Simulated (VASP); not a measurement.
# LuAl2Ge2 (P-3m1) in VASP: single point with PBEsol

Aim: the single point of LuAl2Ge2 with PBEsol.

Program: VASP 6.6.1. These are calculated values, not measurements. Logs are shortened: lines on timing, memory, paths and dates and some standing lists are left out, and cuts for length are marked.

## Step 1: The cell of the first run

Symmetry: P-3m1, No. 164, trigonal system. Conventional cell: a = 4.160 Å, b = 4.160 Å, c = 6.615 Å, α = 90.00°, β = 90.00°, γ = 120.00°. Lu (site symmetry -3m) has 6 Ge at 2.92 Å and 6 Al at 3.38 Å within 3.8 Å. Within 3.4 Å of Al (site symmetry 3m) lie 4 Ge at 2.50 to 2.58 Å and 3 Al at 3.05 Å and 3 Lu at 3.38 Å. Within 3.3 Å of Ge (site symmetry 3m) lie 4 Al at 2.50 to 2.58 Å and 3 Lu at 2.92 Å.

## Step 2: Single point, PBEsol

INCAR

```
SYSTEM = LuAl2Ge2
  PREC = Accurate
  ENCUT = 600
  EDIFF = 1E-6
  ISMEAR = 1
  SIGMA = 0.15
  LREAL = .False.
  LASPH = .True.
  NELM = 120
  ALGO = Normal
  ISIF = 2
  LWAVE = .False.
  LCHARG = .False.
  GGA = PS
  NBANDS = 38
  GGA_COMPAT = .False.
```

KPOINTS

```
Automatic mesh
0
Gamma
  7 7 4
  0 0 0
```

POSCAR

```
LuAl2Ge2
1.0
    4.1600000000      0.0000000000      0.0000000000
   -2.0800000000      3.6026660000      0.0000000000
    0.0000000000      0.0000000000      6.6150000000
Lu Al Ge
1 2 2
Direct
    0.0000000000      0.0000000000      0.0000000000
    0.3333333333      0.6666666667      0.6415000000
    0.6666666667      0.3333333333      0.3585000000
    0.3333333333      0.6666666667      0.2513700000
    0.6666666667      0.3333333333      0.7486300000
```

Potentials or basis: VASP PAW PBE potentials, release 64 (Lu, Al, Ge_d).

On the command line:

```
$ cat potpaw_PBE.64/Lu/POTCAR potpaw_PBE.64/Al/POTCAR potpaw_PBE.64/Ge_d/POTCAR > POTCAR
$ mpirun -np 1 vasp_std > vasp.out
```

OUTCAR:

```text
SYSTEM = LuAl2Ge2
   PREC = Accurate
   ENCUT = 600
   EDIFF = 1E-6
   ISMEAR = 1
   LREAL = .False.
   LASPH = .True.
   NELM = 120
   ISIF = 2
   GGA = PS

 ion  position               nearest neighbor table
   1  0.000  0.000  0.000-   4 2.92   5 2.92   5 2.92   4 2.92   5 2.92   4 2.92   2 3.38   3 3.38
                             2 3.38   3 3.38   3 3.38   2 3.38
   2  0.333  0.667  0.642-   5 2.50   5 2.50   5 2.50   4 2.58   3 3.05   3 3.05   3 3.05   1 3.38
                             1 3.38   1 3.38
   3  0.667  0.333  0.358-   4 2.50   4 2.50   4 2.50   5 2.58   2 3.05   2 3.05   2 3.05   1 3.38
                             1 3.38   1 3.38
   4  0.333  0.667  0.251-   3 2.50   3 2.50   3 2.50   2 2.58   1 2.92   1 2.92   1 2.92
   5  0.667  0.333  0.749-   2 2.50   2 2.50   2 2.50   3 2.58   1 2.92   1 2.92   1 2.92

  LATTYP: Found a hexagonal cell.
 ALAT       =     4.1600000000
 C/A-ratio  =     1.5901442308

  Lattice vectors:

 A1 = (   4.1600000000,   0.0000000000,   0.0000000000)
 A2 = (  -2.0800000000,   3.6026660000,   0.0000000000)
 A3 = (   0.0000000000,   0.0000000000,   6.6150000000)

Analysis of symmetry for initial positions (statically):
=====================================================================
 Subroutine PRICEL returns:
 Original cell was already a primitive cell.

 Routine SETGRP: Setting up the symmetry group for a
 hexagonal supercell.

 Subroutine GETGRP returns: Found 12 space group operations
 (whereof 12 operations were pure point group operations)
 out of a pool of 24 trial point group operations.

The static configuration has the point symmetry D_3d.

Analysis of symmetry for dynamics (positions and initial velocities):
=====================================================================
 Subroutine PRICEL returns:
 Original cell was already a primitive cell.

 Routine SETGRP: Setting up the symmetry group for a
 hexagonal supercell.

 Subroutine GETGRP returns: Found 12 space group operations
 (whereof 12 operations were pure point group operations)
 out of a pool of 24 trial point group operations.

The dynamic configuration has the point symmetry D_3d.

 Subroutine INISYM returns: Found 12 space group operations
 (whereof 12 operations are pure point group operations),
 and found     1 'primitive' translations

----------------------------------------------------------------------------------------

                                     Primitive cell

  volume of cell :      99.1396

  direct lattice vectors                    reciprocal lattice vectors
     4.160000000  0.000000000  0.000000000     0.240384615  0.138786110  0.000000000
[... 98 lines left out ...]
   ISIF   =      2    stress and relaxation
   ISYM   =      2    0-nonsym 1-usesym 2-fastsym
   POTIM  = 0.5000    time-step for ionic-motion
   TEBEG  =    0.0;   TEEND  =   0.0 temperature during run
   PSTRESS=    0.0 pullay stress
   NELECT =      59.0000    total number of electrons
   NUPDOWN=      -1.0000    fix difference up-down
   EMIN   =  10.00;   EMAX   =-10.00  energy-range for DOS
   EFERMI =   0.00;   METHOD = LEGACY
   ISMEAR =     1;   SIGMA  =   0.15  broadening in eV -4-tet -1-fermi 0-gaus
   EFERMI_NEDOS =   21; number of points for ismear=-14 and -15
   IALGO  =     38    algorithm
   IMIX   =      4    mixing-type and parameters
     AMIX     =   0.40;   BMIX     =  1.00
     AMIX_MAG =   1.60;   BMIX_MAG =  1.00
  volume/ion in A,a.u.               =      19.83       133.81
  Fermi-wavevector in a.u.,A,eV,Ry     =   1.377029  2.602208 25.799490  1.896209
  Thomas-Fermi vector in A             =   2.502220
   LORBIT       =      0    0 simple, 1 ext, 2 COOP (PROOUT), +10 PAW based schemes
   GGA     = PS    functional components
   LHFCALC =     F    Hartree Fock is set to
   AEXX    =    0.0000 exact exchange contribution
   IVDW    =     0    specifies the selected vdW correction
   LEPSILON=     F    determine dielectric tensor
   LRPA    =     F    only Hartree local field effects (RPA)
 non-spin polarized calculation
 Methfessel and Paxton  Order N= 1 SIGMA  =   0.15
  energy-cutoff  :      600.00
  volume of cell :       99.14
 maximum number of plane-waves:      3345
 NGX is ok and might be reduce to    36
   NGX = 17   NGY = 17   NGZ = 27

 number of electron      59.0000000 magnetization

 Free energy of the ion-electron system (eV)
  ---------------------------------------------------
  ext. energy  EPLUGINS =         0.00000000
  ---------------------------------------------------
  free energy    TOTEN  =       -24.83085475 eV

  energy without entropy =      -24.82309151  energy(sigma->0) =      -24.82826700

 E-fermi :   6.2064     XC(G=0): -10.7440

 val. band max:        6.1989241103   @ k =   0.4286   0.1429   0.2500
 cond. band min:       6.2227632769   @ k =   0.1429   0.0000   0.0000
 fundamental gap:      0.0238391665
 Fermi energy:         6.2063900480

 k-point     1 :       0.0000    0.0000    0.0000
  band No.  band energies     occupation
      1     -50.7417      2.00000
      2     -21.4297      2.00000
      3     -21.4077      2.00000
      4     -21.4077      2.00000
      5     -18.4183      2.00000
      6     -18.4183      2.00000
[... 973 lines left out ...]
     37      11.5196      0.00000
     38      12.7498      0.00000

 [... further k-points ...]

------------------------ aborting loop because EDIFF is reached ----------------------------------------

  FORCE on cell =-STRESS in cart. coord.  units (eV):
  Direction    XX          YY          ZZ          XY          YZ          ZX
  --------------------------------------------------------------------------------------
  -------------------------------------------------------------------------------------
  Total        0.4708470      0.4708471     -1.4125565      0.0000000     -0.0000000      0.0000000
  in kB        7.6092735      7.6092749    -22.8280711      0.0000000     -0.0000000      0.0000000
  external PRESSURE =      -2.5365076 kB  Pullay stress =       0.0000000 kB

 VOLUME and BASIS-vectors are now :
 -----------------------------------------------------------------------------
  energy-cutoff  :      600.00
  volume of cell :       99.14
      direct lattice vectors                 reciprocal lattice vectors
     4.160000000  0.000000000  0.000000000     0.240384615  0.138786110  0.000000000
    -2.080000000  3.602666000  0.000000000     0.000000000  0.277572220  0.000000000
     0.000000000  0.000000000  6.615000000     0.000000000  0.000000000  0.151171580

 POSITION                                       TOTAL-FORCE (eV/Angst)
 -----------------------------------------------------------------------------------
      0.00000      0.00000      0.00000         0.000000     -0.000000      0.000000
     -0.00000      2.40178      4.24352        -0.000000      0.000000      0.086950
      2.08000      1.20089      2.37148         0.000000     -0.000000     -0.086950
     -0.00000      2.40178      1.66281         0.000000      0.000000     -0.130573
      2.08000      1.20089      4.95219        -0.000000     -0.000000      0.130573
 -----------------------------------------------------------------------------------
    total drift:                               -0.000000      0.000000      0.000000

  FREE ENERGIE OF THE ION-ELECTRON SYSTEM (eV)
  ---------------------------------------------------
  free  energy   TOTEN  =       -24.8308547457 eV

  energy  without entropy=      -24.8230915079  energy(sigma->0) =      -24.82826700
```

It took 1.7 min on 1 thread of AMD EPYC 7R43 (Zen 3), shared host; peak memory 0.3 GiB.

What came out:

```
Free energy            : -24.8309 eV
Pressure               : -0.3 GPa
Largest force          : 0.131 eV/Å
Band gap on the k mesh : zero (an odd number of electrons rules out a gap without spin polarisation)
```

Forces on the atoms (eV/Å):
```
Lu   0.000  0.000  0.000
Al   0.000  0.000  0.087
Al   0.000  0.000 -0.087
Ge   0.000  0.000 -0.131
Ge   0.000  0.000  0.131
```

Levels at points of the mesh, in eV from the Fermi level:
| k point | band 28 | band 29 | band 30 | band 31 | band 32 | band 33 |
| --- | --- | --- | --- | --- | --- | --- |
| (0.00, 0.00, 0.00) | -0.45 | -0.45 | 0.38 | 0.58 | 0.74 | 0.74 |
| (0.00, 0.00, 0.50) | -1.76 | -1.76 | -0.36 | 0.43 | 0.43 | 0.90 |

Caveat: the PAW data sets were made with another functional, which shifts forces and pressure a little; spin-orbit coupling is left out, which moves the levels of the heavy elements.

The gap in the log of VASP goes by the Fermi energy; the results here count the filled bands.